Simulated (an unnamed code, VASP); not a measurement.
# TiClO in two plane-wave programs, part 2 of 2

Aim: how closely do two programs agree when they are given the same cell, functional and k mesh? The cell is taken from a series of runs on this material, whose earlier steps may have relaxed, scaled, displaced or heated it; both programs get it as it stands.

VASP 6.6.1 and the unnamed code.

So far: The starting structure; VASP: relaxation of cell and atoms, r2SCAN, DFT+U.

## 3. The unnamed code: relaxation of cell and atoms, r2SCAN, DFT+U

Level of this step: the unnamed code beside VASP: Kohn-Sham DFT, plane waves, r2SCAN, DFT+U (unnamed code).

The unnamed code runs on its default PAW (the set named soft_2) files.

The same cell, functional, mesh and smearing now go to the unnamed code, which takes its cutoff from its data sets.

Contents of input.yaml:

```yaml
crystal:
  lattice:
    - [3.38, 0.0, 0.0]
    - [0.0, 3.79, 0.0]
    - [0.0, 0.0, 8.03]
  atoms:
    - { symbol: Ti, position: [0.0, 0.5, 0.122] }
    - { symbol: Ti, position: [0.5, 0.0, 0.878] }
    - { symbol: Cl, position: [0.5, 0.5, 0.32] }
    - { symbol: Cl, position: [0.0, 0.0, 0.68] }
    - { symbol: O, position: [0.5, 0.5, 0.935] }
    - { symbol: O, position: [0.0, 0.0, 0.065] }
kpoints:
  mp_grid: { grid: [10, 9, 4] }
scf:
  occupations: { method: fermi_dirac, width: 0.1 }
hamiltonian:
  xc: r2scan
  pseudopotentials: { kind: paw }
  hubbard: { sites: [{ species: Ti, l: d, u_eff: 1.5 }] }
output:
  forces: true
  stress: true
relax:
  f_tol: 0.01
  max_steps: 60
  cell: {}
```

Command:

```console
$ dft run input.yaml --threads 1 --pin off --max-ram 3584MiB --backend cpu --events-out ev --progress --plain --runs-dir out
```

Numbers of over 12 decimals in the logs are rounded to 6 here.

Output:

```text
Ti: projections on atomic orbitals take those of the free atom [Ne] 3s2 3p6 3d2 4s2, of charge +0.00 (hamiltonian.pseudopotentials.projection_atoms); the dataset's partial waves leave at most 4.1e-7 of an orbital's norm unspanned inside its sphere
Cl: projections on atomic orbitals take those of the free atom [Ne] 3s2 3p5, of charge +0.00 (hamiltonian.pseudopotentials.projection_atoms); the dataset's partial waves leave at most 2.1e-7 of an orbital's norm unspanned inside its sphere
O: projections on atomic orbitals take those of the free atom [He] 2s2 2p4, of charge +0.00 (hamiltonian.pseudopotentials.projection_atoms); the dataset's partial waves leave at most 1.9e-8 of an orbital's norm unspanned inside its sphere
Engine: dft, aarch64-unknown-linux-gnu
Pseudopotentials: kind: paw
Pseudopotential: Ti, paw, valence charge 12, recommended cutoff 500 eV (meta_gga), Ti.paw
Pseudopotential: Cl, paw, valence charge 7, recommended cutoff 500 eV (meta_gga), Cl.paw
Pseudopotential: O, paw, valence charge 6, recommended cutoff 500 eV (meta_gga), O.paw
Functional definition: r2SCAN
  parameter k0 = 0.174
  parameter k1 = 0.065
  parameter a1 = 4.9479
  exchange = r2scan_x(k0 = k0, k1 = k1, a1 = a1)
  correlation = r2scan_c
Crystal: 6 atoms, lattice volume = 102.866 Å³
Basis set: ecut = 500 eV, 2605 PW (Γ), exchange–correlation on 100×120×240 points (64 copies of the dense FFT grid, shifted against one another)
Bands: 31, of which v1, the nominal top of the filled ones, is band 25 counted from 1 (24 counted from 0)
Symmetry: 8 space group operations
Space group: Pmmn (ITA 59), of the structure as read, at distance tolerance 4.7e-5 Å
k-points: 90 of 360
Non-local potential: Ti, projectors of the file, l = 0: 3, l = 1: 2, l = 2: 3, l = 3: 1
Non-local potential: Cl, projectors of the file, l = 0: 2, l = 1: 2, l = 2: 2
Non-local potential: O, projectors of the file, l = 0: 2, l = 1: 2, l = 2: 1
PAW form: soft (Blöchl's): semilocal exchange-correlation on the pseudo side does not see the compensation charge
PAW frozen core: Ti, regenerated for the run's functional (the file was generated under x = pbe(κ = 0.804, μ = 0.219515), c = pbe(β = 0.066725))
PAW frozen core: Cl, regenerated for the run's functional (the file was generated under x = pbe(κ = 0.804, μ = 0.219515), c = pbe(β = 0.066725))
PAW frozen core: O, regenerated for the run's functional (the file was generated under x = pbe(κ = 0.804, μ = 0.219515), c = pbe(β = 0.066725))
PAW one-centre angular grid: Ti, 590 points (default); XC on 160 Gauss nodes
PAW one-centre angular grid: Cl, 302 points (default); XC on 160 Gauss nodes
PAW one-centre angular grid: O, 302 points (default); XC on 160 Gauss nodes
Initial density: superposition of atomic densities (chi_scale 0.1, normalization cell, long waves of neutral atoms under a Hubbard term (reshape's long-wave potential 0.46 eV rms, cloud 2.62 Å wide))
Initial wavefunctions: pseudopotential atomic-orbital guess
Functional: x = r2scan, c = r2scan; τ floored in thin density (d = 2e-4 eV/Å³)
SCF iter   1: F=—  HF=-8322.390664 eV  |F-HF|=—  |Δ(HF+E_count)|=         —  Δρ=7.86e-2  dr2=2.01e1  dr2_τ=5.59e-1  ethr=3.10e-3  ⟨swp⟩=6.1  Hψ=12230  notcnv=0
preconditioner: auto → LDOS  [metal: Δε(μ)=0.010 eV  Ē_g=8.507 eV  σ=0.100 eV  W_gap=0.03  n_scr=22 (ndim 8)  ℏωp=21.1 eV  f_vac=0.092  D(μ)=7.66/eV (n_scr^D=82)  β→1.0]
SCF iter   2: F=—  HF=-8320.082813 eV  |F-HF|=—  |Δ(HF+E_count)|=    2.31e0  Δρ=4.60e-2  dr2=3.45e0  dr2_τ=1.52e-1  ethr=3.10e-3  ⟨swp⟩=2.9  Hψ=5721  notcnv=0
SCF iter   3: F=—  HF=-8320.157667 eV  |F-HF|=—  |Δ(HF+E_count)|=   7.49e-2  Δρ=3.04e-2  dr2=7.66e-1  dr2_τ=4.87e-2  ethr=3.10e-3  ⟨swp⟩=2.7  Hψ=4998  notcnv=0
SCF iter   4: F=—  HF=-8320.162487 eV  |F-HF|=—  |Δ(HF+E_count)|=   4.82e-3  Δρ=2.07e-2  dr2=2.12e-1  dr2_τ=2.59e-2  ethr=1.53e-3  ⟨swp⟩=2.1  Hψ=4858  notcnv=0
SCF iter   5: F=—  HF=-8320.195116 eV  |F-HF|=—  |Δ(HF+E_count)|=   3.26e-2  Δρ=1.37e-2  dr2=7.10e-2  dr2_τ=1.21e-2  ethr=4.25e-4  ⟨swp⟩=2.2  Hψ=5133  notcnv=0
SCF iter   6: F=—  HF=-8320.219262 eV  |F-HF|=—  |Δ(HF+E_count)|=   2.41e-2  Δρ=6.48e-3  dr2=1.93e-2  dr2_τ=3.42e-3  ethr=1.42e-4  ⟨swp⟩=2.2  Hψ=4885  notcnv=0
SCF iter   7: F=—  HF=-8320.228255 eV  |F-HF|=—  |Δ(HF+E_count)|=   8.99e-3  Δρ=2.11e-3  dr2=1.65e-3  dr2_τ=3.52e-4  ethr=3.86e-5  ⟨swp⟩=2.1  Hψ=5276  notcnv=0
SCF iter   8: F=—  HF=-8320.229641 eV  |F-HF|=—  |Δ(HF+E_count)|=   1.39e-3  Δρ=1.16e-3  dr2=6.09e-4  dr2_τ=8.03e-5  ethr=3.30e-6  ⟨swp⟩=2.7  Hψ=5265  notcnv=0
SCF iter   9: F=—  HF=-8320.229909 eV  |F-HF|=—  |Δ(HF+E_count)|=   2.68e-4  Δρ=5.59e-4  dr2=1.85e-4  dr2_τ=1.08e-5  ethr=1.22e-6  ⟨swp⟩=2.3  Hψ=4616  notcnv=0
SCF iter  10: F=—  HF=-8320.229918 eV  |F-HF|=—  |Δ(HF+E_count)|=   9.14e-6  Δρ=2.35e-4  dr2=2.28e-5  dr2_τ=3.21e-6  ethr=3.70e-7  ⟨swp⟩=2.4  Hψ=4967  notcnv=0
[...]
SCF iter   1: F=—  HF=-8320.526651 eV  |F-HF|=—  |Δ(HF+E_count)|=         —  Δρ=1.84e-3  dr2=4.03e-3  dr2_τ=2.47e-2  ethr=8.29e-6  ⟨swp⟩=2.0  Hψ=16846  notcnv=0
preconditioner: auto → LDOS  [metal: Δε(μ)=0.157 eV  Ē_g=9.883 eV  σ=0.100 eV  W_gap=0.36  n_scr=22 (ndim 8)  ℏωp=21.4 eV  f_vac=0.131  D(μ)=1.82/eV (n_scr^D=6)  β→1.0]
SCF iter   2: F=—  HF=-8320.543237 eV  |F-HF|=—  |Δ(HF+E_count)|=   1.66e-2  Δρ=8.38e-4  dr2=1.24e-3  dr2_τ=7.51e-5  ethr=8.07e-6  ⟨swp⟩=2.0  Hψ=4665  notcnv=0
SCF iter   3: F=—  HF=-8320.543023 eV  |F-HF|=—  |Δ(HF+E_count)|=   2.14e-4  Δρ=3.53e-4  dr2=4.45e-5  dr2_τ=9.45e-6  ethr=2.49e-6  ⟨swp⟩=2.0  Hψ=3766  notcnv=0
SCF iter   4: F=—  HF=-8320.543076 eV  |F-HF|=—  |Δ(HF+E_count)|=   5.38e-5  Δρ=2.46e-4  dr2=4.50e-5  dr2_τ=5.65e-6  ethr=8.91e-8  ⟨swp⟩=2.0  Hψ=4743  notcnv=0
SCF iter   5: F=—  HF=-8320.543071 eV  |F-HF|=—  |Δ(HF+E_count)|=   5.16e-6  Δρ=7.88e-5  dr2=2.90e-6  dr2_τ=4.20e-7  ethr=8.91e-8  ⟨swp⟩=2.0  Hψ=4242  notcnv=0
SCF iter   6: F=—  HF=-8320.543073 eV  |F-HF|=—  |Δ(HF+E_count)|=   1.37e-6  Δρ=3.23e-5  dr2=5.66e-7  dr2_τ=4.18e-8  ethr=5.81e-9  ⟨swp⟩=2.0  Hψ=4249  notcnv=0
SCF iter   7: F=—  HF=-8320.543073 eV  |F-HF|=—  |Δ(HF+E_count)|=   2.79e-7  Δρ=1.11e-5  dr2=6.15e-8  dr2_τ=5.79e-9  ethr=1.13e-9  ⟨swp⟩=2.1  Hψ=4655  notcnv=0
SCF iter   8: F=-8320.543073 eV  HF=-8320.543073 eV  |F-HF|=3.54e-9  |Δ(HF+E_count)|=   2.88e-8  Δρ=3.91e-6  dr2=4.56e-9  dr2_τ=9.54e-10  ethr=9.70e-11  ⟨swp⟩=4.1  Hψ=10030  notcnv=0
SCF 6 converged in 8 iterations: F = -8320.543073 eV  dr2 = 4.56e-9
relax step   6: F+E_penalty+E_count = -8320.54307289 eV  Δ(F+E_penalty+E_count) = -7.396e-4 eV  max|allowed force component| = 7.113e-3 eV/Å  Δτ_max = 0.0229 Å  P = +0.030 GPa  Ω = 102.138 Å³  energy of the carried Pulay correction = +2.647e-4 eV  (8 SCF iters, dr2 threshold 4.85e-8 eV, accepted)
[...]
relax step   7: F+E_penalty+E_count = -8320.54304321 eV  Δ(F+E_penalty+E_count) = +2.968e-5 eV  max|allowed force component| = 2.155e-3 eV/Å  Δτ_max = 0.0095 Å  P = +0.012 GPa  Ω = 102.525 Å³  energy of the carried Pulay correction = +1.238e-4 eV  (9 SCF iters, accepted)
[...]
relax step   8: F+E_penalty+E_count = -8320.54303704 eV  Δ(F+E_penalty+E_count) = +6.171e-6 eV  max|allowed force component| = 2.007e-3 eV/Å  Δτ_max = 0.0000 Å  P = +0.015 GPa  Ω = 102.525 Å³  stress off target by 3.73e-2 GPa  SCF on the basis re-selected at this cell (its energy is not comparable with the rows above)  (8 SCF iters)
basis re-selected at this cell: Δ(F+E_penalty+E_count) = +6.171e-6 eV, ΔP = +0.002 GPa vs the last step (what re-selecting the basis moved, of the pressure what is left beyond the Pulay correction that the steps carried, after the strain that the cell walked since its last selection, with what the two solves' SCF thresholds leave and, on support functions, any second-order correction that the steps lacked; it is no measure of the basis error at this ecutwfc). The dense FFT grid was sized anew with the basis: this SCF ran on 24×30×64 points, the steps before it on 25×30×60, so part of this shift can come from that change (see relax.cell in the input reference). [rest of the remark cut]
SCF converged after 8 iterations
Free energy (F): -8320.543037 eV
Harris-Foulkes:  -8320.543037 eV  (|F-HF|=1.82e-12)
Internal energy: -8320.475831 eV  (E = F + TS)
E sigma→0 (E₀):  -8320.509434 eV
Entropy (-TS):   -0.067206 eV (-11.201 meV/atom)
Fermi energy:    8.081177 eV
--- Per-component energies (eV) ---
  E_band       = -575.335674
  E_kinetic    = 1220.708726
  E_local      = -5859.357729  (includes V_loc(G=0)·N_el)
  E_nonlocal   = 163.220810
  E_hartree    = 2511.287333
  E_xc         = -542.932059
  E_vxc        = -748.851295  (∫ρ·V_xc dr)
  E_hubbard    = 2.444388  (on-site DFT+U / exact-exchange correction)
  E_vhub       = 1.249580  (the Hubbard potential's part of the band-sum identity)
  E_paw        = -3764.472424  (= ΣΔE_a)
  E_vpaw       = -420.758682  (= ΣTr[D̂ρ^β])
  E_aug_tail   = 0.002418  (compensation charges beyond the density's cutoff)
  E_vtau       = 45.875778  (kinetic-family band-sum trace: ∫τ·v_τ [+ j·A + Jᵃ·Aᵃ] dr)
  E_ewald      = -2050.533684
  E_core_change = -0.843610  (= ΣΔE_core)
  E_smearing   = -0.067206  (= −TS)
  E_closure    = 0.000000  (closes the sum)
  Σ components = -8320.543037   (vs F -8320.543037, Δ=0.00e0)
--- Forces (eV/Å), atoms counted from 1 ---
  atom   1  Ti     0.00000000     0.00000000     0.00014035
  atom   2  Ti     0.00000000    -0.00000000    -0.00014035
  atom   3  Cl     0.00000000     0.00000000     0.00200673
  atom   4  Cl     0.00000000    -0.00000000    -0.00200673
  atom   5  O      0.00000000    -0.00000000     0.00121888
  atom   6  O      0.00000000     0.00000000    -0.00121888
  max |Σ_I F_I| component: 0.00e0 eV/Å
--- Stress (GPa, compression-positive) ---
       -0.001141       0.000000      -0.000000
        0.000000       0.007416       0.000000
       -0.000000       0.000000       0.037299
  P = ⅓ Tr σ = 0.0145 GPa (0.145 kbar)
Occupation matrices written to <dir>
--- Relaxed structure (7 steps of the walk, 6 accepted, 1 SCFs on fresh bases) ---
  F+E_penalty+E_count = -8320.54303704 eV   max|allowed force component| = 2.007e-3 eV/Å   (the final SCF, on the basis selected at the relaxed cell)
  cell:  # Å, volume = 102.5249 Å³
    - [3.145322, 0.0, 0.0]
    - [0.0, 3.790895, 0.0]
    - [0.0, 0.0, 8.598495]
  atoms:
    - { symbol: Ti, position: [0, 0.500000, 0.118066] }
    - { symbol: Ti, position: [0.5, 0.0, 0.881934] }
    - { symbol: Cl, position: [0.5, 0.500000, 0.325212] }
    - { symbol: Cl, position: [0, 0.0, 0.674788] }
    - { symbol: O, position: [0.5, 0.500000, 0.938782] }
    - { symbol: O, position: [0, 0.0, 0.061218] }
```

Elapsed: 5.1 min, on 1 thread of Arm Neoverse V2, shared host; peak memory 1 GiB.

## 4. Side by side

Known differences besides the potentials themselves: U acts on the PAW sphere in VASP and on atomic orbitals in the unnamed code, so only states and trends compare; VASP keeps PBE cores, the unnamed code makes them for the functional; the cutoff is 500 eV in the unnamed code and 660 eV in VASP; the unnamed code adds a Pulay correction to the stress that steers its cell, VASP none; in our runs with r2SCAN, forces from VASP's data set Ti_sv part from the unnamed code's all-electron ones, so neither program is the reference here. Total energies have different zeros and are not compared.

The two programs side by side:

| quantity | unnamed code | VASP | difference |
| --- | --- | --- | --- |
| volume (Å³) | 102.52 | 102.02 | +0.50 % |
| edge a after relaxation, in the typed setting (Å) | 3.145 | 3.151 | -0.19 % |
| edge b after relaxation, in the typed setting (Å) | 3.791 | 3.829 | -0.99 % |
| edge c after relaxation, in the typed setting (Å) | 8.598 | 8.455 | +1.69 % |

## 5. Outcome

```json
{
 "difference in edge c after relaxation, in the typed setting (relaxation of cell and atoms, r2SCAN, DFT+U)": "1.7 %"
}
```

**Reading.** The difference in edge c after relaxation, in the typed setting is 1.7 % (relaxation of cell and atoms, r2SCAN, DFT+U). How closely two codes agree says nothing of how well the functional describes the real material.

[Lines on the potential files, build, host, timing and source positions are cut from VASP's logs without a mark.]

[Logs are printed without paths, hosts, clocks, repeated set-up lines and the standing remarks that a program may print on its own settings, such as how far it seeks lower states.]

[Hosts, paths, dates, database ids (printed as entryN), source tags and the programs' standing remarks are cut or masked in the printed files.]

[VASP runs that did not converge can be left out without a line of their own.]
